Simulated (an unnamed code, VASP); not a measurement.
# HfO2: VASP beside the unnamed code, part 2 of 2

Wanted: the spread between two codes on one cell, functional and k mesh. The structure shown is the end of the unnamed-code relaxation below.

VASP 6.6.1 and the unnamed code.

So far: The structure; the unnamed code: relaxation, PBEsol.

## Step 3: VASP: single point, PBEsol

Level of this step: PBEsol; plane waves and PAW (Hf_pv, O) (VASP).

The same cell, functional, mesh and smearing now go to VASP, with its own data sets.

Lines of VASP's logs that name or quote its potential files are left out.

File INCAR:

```
SYSTEM = HfO2
PREC = Accurate
ENCUT = 600
EDIFF = 1E-06
NELM = 120
ISMEAR = -1
SIGMA = 0.02
LREAL = .FALSE.
ALGO = Normal
GGA = PS
NBANDS = 56
LASPH = .TRUE.
LORBIT = 11
LWAVE = .FALSE.
LCHARG = .FALSE.
ISIF = 2
GGA_COMPAT = .FALSE.
EFERMI = MIDGAP
KPAR = 2
```

File POSCAR:

```
HfO2
1.0
    4.9147718355      0.0000000000      0.0961341355
    0.0000000000      5.1644439526      0.0000000000
   -0.7266810084      0.0000000000      4.9338568919
Hf O
4 8
Direct
    0.2765920813      0.0391192923      0.2130398057
    0.7234079187      0.5391192923      0.2869601943
    0.7234079187      0.9608807077      0.7869601943
    0.2765920813      0.4608807077      0.7130398057
    0.4416202361      0.7622819574      0.4901375466
    0.5583797639      0.2622819574      0.0098624534
    0.5583797639      0.2377180426      0.5098624534
    0.4416202361      0.7377180426      0.9901375466
    0.0960262770      0.3802184631      0.3020459076
    0.9039737230      0.8802184631      0.1979540924
    0.9039737230      0.6197815369      0.6979540924
    0.0960262770      0.1197815369      0.8020459076
```

File KPOINTS:

```
Automatic mesh
0
Gamma
6 6 6
0 0 0
```

PAW data sets: Hf_pv and O (PBE family, release 64).

Launch:

```bash
$ mpirun -np 2 vasp_std
```

Numbers of over 12 decimals in the logs are rounded to 6 here.

Output:

```text
[banner, memory and clock lines left out]
running    2 mpi-ranks, on    1 nodes
 distrk:  each k-point on    1 cores,    2 groups
 distr:  one band on    1 cores,    1 groups

 POSCAR found type information on POSCAR HfO
 POSCAR found :  2 types and      12 ions
|                                                                             |
|               ----> ADVICE to this user running VASP <----                  |
|                                                                             |
|     You enforced a specific xc type in the INCAR file but a different       |
|     [... a line on the potential file left out ...]
|     I HOPE YOU KNOW WHAT YOU ARE DOING!                                     |
|                                                                             |

 LDA part: xc-table for (Slater+PW92), standard interpolation
 POSCAR, INCAR and KPOINTS ok, starting setup
 FFT: planning ... GRIDC
 FFT: planning ... GRID_SOFT
 FFT: planning ... GRID
 WAVECAR not read
 entering main loop
       N       E                     dE             d eps       ncg     rms          rms(c)
DAV:   1     0.604557745054E+03    0.60456E+03   -0.54950E+04  8960   0.178E+03
DAV:   2    -0.109629832664E+03   -0.71419E+03   -0.69289E+03 11312   0.437E+02
DAV:   3    -0.145496905632E+03   -0.35867E+02   -0.35713E+02 10544   0.876E+01
DAV:   4    -0.145943921483E+03   -0.44702E+00   -0.44632E+00 11192   0.106E+01
DAV:   5    -0.145950113289E+03   -0.61918E-02   -0.61900E-02 10792   0.116E+00    0.124E+02
DAV:   6    -0.127355081006E+03    0.18595E+02   -0.91649E+01 10096   0.395E+01    0.993E+01
DAV:   7    -0.127026902070E+03    0.32818E+00   -0.50883E+00 10944   0.111E+01    0.471E+01
DAV:   8    -0.127005163073E+03    0.21739E-01   -0.24984E-01 10648   0.274E+00    0.709E+00
DAV:   9    -0.126980202662E+03    0.24960E-01   -0.10011E-01 10224   0.162E+00    0.424E+00
DAV:  10    -0.126978666195E+03    0.15365E-02   -0.99452E-03 11232   0.494E-01    0.407E-01
DAV:  11    -0.126978768150E+03   -0.10195E-03   -0.93900E-04 10872   0.155E-01    0.157E-01
DAV:  12    -0.126978780341E+03   -0.12191E-04   -0.10280E-04 10624   0.526E-02    0.304E-02
DAV:  13    -0.126978782289E+03   -0.19482E-05   -0.22669E-05 10704   0.223E-02    0.981E-03
DAV:  14    -0.126978782159E+03    0.13014E-06   -0.22400E-06  7800   0.762E-03
   1 F= -.12697878E+03 E0= -.12697878E+03  d E =0.000000E+00
```

Hardware: 2 MPI ranks of Intel Xeon Platinum 8488C (Sapphire Rapids), shared host.

OUTCAR, selected parts (step 3):

```text
ion  position               nearest neighbor table
   1  0.277  0.039  0.213-  10 2.00   9 2.05   5 2.08   8 2.13   6 2.15   7 2.15  12 2.17   3 3.26
                             3 3.27   4 3.31   4 3.31   2 3.38   2 3.38   3 3.40   2 3.80   2 3.80
   2  0.723  0.539  0.287-   9 2.00  10 2.05   6 2.08   7 2.13   5 2.15   8 2.15  11 2.17   4 3.26
                             4 3.27   3 3.31   3 3.31   1 3.38   1 3.38   4 3.40   1 3.80   1 3.80
   3  0.723  0.961  0.787-  12 2.00  11 2.05   7 2.08   6 2.13   8 2.15   5 2.15  10 2.17   1 3.26
                             1 3.27   2 3.31   2 3.31   4 3.38   4 3.38   1 3.40   4 3.80   4 3.80
   4  0.277  0.461  0.713-  11 2.00  12 2.05   8 2.08   5 2.13   7 2.15   6 2.15   9 2.17   2 3.26
                             2 3.27   1 3.31   1 3.31   3 3.38   3 3.38   2 3.40   3 3.80   3 3.80
   5  0.442  0.762  0.490-   1 2.08   4 2.13   2 2.15   3 2.15
   6  0.558  0.262  0.010-   2 2.08   3 2.13   1 2.15   4 2.15
   7  0.558  0.238  0.510-   3 2.08   2 2.13   4 2.15   1 2.15
   8  0.442  0.738  0.990-   4 2.08   1 2.13   3 2.15   2 2.15
   9  0.096  0.380  0.302-   2 2.00   1 2.05   4 2.17
  10  0.904  0.880  0.198-   1 2.00   2 2.05   3 2.17
  11  0.904  0.620  0.698-   4 2.00   3 2.05   2 2.17
  12  0.096  0.120  0.802-   3 2.00   4 2.05   1 2.17

  LATTYP: Found a simple monoclinic cell.
 ALAT       =     4.9157119492
 B/A-ratio  =     1.0505993854
 C/A-ratio  =     1.0145192155
 COS(beta)  =    -0.1263369570

 Subroutine GETGRP returns: Found  4 space group operations
 (whereof  2 operations were pure point group operations)

The static configuration has the point symmetry S_2 .
 The point group associated with its full space group is C_2h.

 Found     80 irreducible k-points:

   k-points           NKPTS =     80   k-points in BZ     NKDIM =     80   number of bands    NBANDS=     56

   dimension x,y,z NGX =    40 NGY =   42 NGZ =   40
   dimension x,y,z NGXF=    80 NGYF=   84 NGZF=   80

   ENCUT  =  600.0 eV  44.10 Ry    6.64 a.u.   9.82 10.31  9.96*2*pi/ulx,y,z

   NELECT =      88.0000    total number of electrons

 k-points in reciprocal lattice and weights: Automatic mesh
   0.00000000  0.00000000  0.00000000       0.005
   0.16666667  0.00000000 -0.00000000       0.009
   0.33333333  0.00000000  0.00000000       0.009
   0.50000000  0.00000000  0.00000000       0.005
   0.00000000  0.16666667  0.00000000       0.009
   0.16666667  0.16666667 -0.00000000       0.019
   0.33333333  0.16666667  0.00000000       0.019
   0.50000000  0.16666667  0.00000000       0.009
   0.00000000  0.33333333  0.00000000       0.009
[...]
0.33333333  0.50000000  0.50000000       0.009
   0.50000000  0.50000000  0.50000000       0.005

 average (electrostatic) potential at core
       1 -36.4009       2 -36.4009       3 -36.4009       4 -36.4009       5 -69.9532
       6 -69.9532       7 -69.9532       8 -69.9532       9 -69.4689      10 -69.4689
      11 -69.4689      12 -69.4689

 E-fermi :   5.8572

 k-point     1 :       0.0000    0.0000    0.0000
  band No.  band energies     occupation
    ...
     40       2.7328      2.00000
     41       3.0573      2.00000
     42       3.3343      2.00000
     43       3.4356      2.00000
     44       3.5706      2.00000
     45       8.1438      0.00000
     46       9.2945      0.00000
     47       9.4450      0.00000
     48       9.4595      0.00000
     49       9.7680      0.00000
    ...

 k-point     2 :       0.1667    0.0000   -0.0000
  band No.  band energies     occupation
    ...
     40       2.7519      2.00000
     41       2.8776      2.00000
     42       3.3286      2.00000
     43       3.3496      2.00000
     44       3.3819      2.00000
     45       8.3084      0.00000
     46       8.9542      0.00000
     47       9.2689      0.00000
     48       9.4284      0.00000
     49       9.8934      0.00000
    ...

 k-point     3 :       0.3333    0.0000    0.0000
  band No.  band energies     occupation
    ...
     40       2.8420      2.00000
     41       2.9481      2.00000
     42       3.2144      2.00000
     43       3.3703      2.00000
     44       3.3756      2.00000
     45       8.4588      0.00000
     46       8.6456      0.00000
     47       9.2492      0.00000
     48       9.3736      0.00000
     49       9.9243      0.00000
    ...

  Total        8.9249387      8.6581735      8.9127684      0.0000000      0.0000000     -0.1516610
  in kB      113.8552276    110.4521108    113.6999710      0.0000000      0.0000000     -1.9347363
  external PRESSURE =     112.6691031 kB  Pullay stress =       0.0000000 kB

  energy-cutoff  :      600.00
  volume of cell :      125.59
      direct lattice vectors                 reciprocal lattice vectors
     4.914771835  0.000000000  0.096134135     0.202883753  0.000000000  0.029881647
     0.000000000  5.164443953  0.000000000     0.000000000  0.193631688  0.000000000
    -0.726681008  0.000000000  4.933856892    -0.003953105  0.000000000  0.202098961

 POSITION                                       TOTAL-FORCE (eV/Angst)
 -----------------------------------------------------------------------------------
      1.20457      0.20203      1.07770         0.016214      0.027523     -0.049865
      3.34686      2.78425      1.48536        -0.016214      0.027523      0.049865
      2.98352      4.96241      3.95229        -0.016214     -0.027523      0.049865
      0.84123      2.38019      3.54463         0.016214     -0.027523     -0.049865
      1.81429      3.93676      2.46072         0.048050     -0.009436      0.006861
      2.73714      1.35454      0.10234        -0.048050     -0.009436     -0.006861
      2.37380      1.22768      2.56927        -0.048050      0.009436     -0.006861
      1.45095      3.80990      4.92765         0.048050      0.009436      0.006861
      0.25246      1.96362      1.49948        -0.028789     -0.052149      0.066967
      4.29898      4.54584      1.06358         0.028789     -0.052149     -0.066967
      3.93563      3.20083      3.53051         0.028789      0.052149     -0.066967
     -0.11088      0.61861      3.96641        -0.028789      0.052149      0.066967
 -----------------------------------------------------------------------------------
    total drift:                                0.000000      0.000000     -0.000000

  FREE ENERGIE OF THE ION-ELECTRON SYSTEM (eV)
  ---------------------------------------------------
  free  energy   TOTEN  =      -126.9787821593 eV

  energy  without entropy=     -126.9787821593  energy(sigma->0) =     -126.97878216

 total charge
# of ion       s       p       d       tot
------------------------------------------
    1        0.334   6.720   1.604   8.657
    2        0.334   6.720   1.604   8.657
    3        0.334   6.720   1.604   8.657
    4        0.334   6.720   1.604   8.657
    5        1.554   3.578   0.000   5.132
    6        1.554   3.578   0.000   5.132
    7        1.554   3.578   0.000   5.132
    8        1.554   3.578   0.000   5.132
    9        1.556   3.548   0.000   5.104
   10        1.556   3.548   0.000   5.104
   11        1.556   3.548   0.000   5.104
   12        1.556   3.548   0.000   5.104
--------------------------------------------------
tot         13.775  55.383   6.415  75.573

[... 3 further parts left out ...]
```

Harder data sets than Hf_pv exist (the GW ones), and pressures, volumes and forces can shift noticeably with them.

## Step 4: Side by side

Known differences besides the potentials themselves: the data sets hold 152 valence electrons in the unnamed code (on its PAW soft_1 files) and 88 in VASP; the unnamed code makes its cores anew for this functional, VASP keeps those of its PBE data sets; the unnamed code's pressure holds a Pulay correction, VASP's none. Total energies have different zeros and are not compared.

Both answers:

| quantity | unnamed code | VASP | difference |
| --- | --- | --- | --- |
| pressure (GPa) | 15.00 | 11.27 | +3.73 |
| gap on the k mesh (eV) | 4.586 | 4.573 | +0.012 |

Forces on 7 of the 12 atoms, those with the largest forces and the largest differences (eV/Å; atoms numbered as in POSCAR):

| atom | unnamed code x, y, z | VASP x, y, z |
| --- | --- | --- |
| Hf1 | -0.001, 0.000, 0.000 | 0.016, 0.028, -0.050 |
| Hf2 | 0.001, 0.000, 0.000 | -0.016, 0.028, 0.050 |
| Hf3 | 0.001, 0.000, 0.000 | -0.016, -0.028, 0.050 |
| O9 | 0.000, 0.000, 0.000 | -0.029, -0.052, 0.067 |
| O10 | 0.000, 0.000, 0.000 | 0.029, -0.052, -0.067 |
| O11 | 0.000, 0.000, 0.000 | 0.029, 0.052, -0.067 |
| O12 | 0.000, 0.000, 0.000 | -0.029, 0.052, 0.067 |

The forces differ by 39 meV/Å r.m.s., where the r.m.s. force is 0.000 eV/Å in the unnamed code and 0.039 eV/Å in VASP: the atoms lie near their places of rest in the unnamed code, so a percentage would say little (all taken over all components). A gap on the mesh is an upper bound, since the band edges may lie between its points; neither run holds spin-orbit coupling, which can move the band edges of a compound of Hf.

## Step 5: Outcome

| Item | Value |
| --- | --- |
| r.m.s. force difference (single point, PBEsol) | 39 meV/Å |
| difference in pressure (single point, PBEsol) | 3.7 GPa |

What this shows: The difference in pressure is 3.7 GPa (single point, PBEsol), beyond the 1 GPa picked in this series as the mark of a large difference. The data sets hold unlike numbers of valence electrons (152 in the unnamed code and 88 in VASP), so part of the differences may come from the potentials. By the marks of this series, far apart in the single point, PBEsol pair: the r.m.s. force difference, 39 meV/Å and the difference in pressure, 3.7 GPa. What causes the difference of the single point, PBEsol pair stays open here. How closely two codes agree says nothing of how well the functional describes the real material.

[Lines on the potential files, build, host, timing and source positions are cut from VASP's logs without a mark.]

[Logs are printed without paths, hosts, clocks, repeated set-up lines and the standing remarks that a program may print on its own settings, such as how far it seeks lower states.]

[Hosts, paths, dates, database ids (printed as entryN), source tags and the programs' standing remarks are cut or masked in the printed files.]

[VASP runs that did not converge can be left out without a line of their own.]
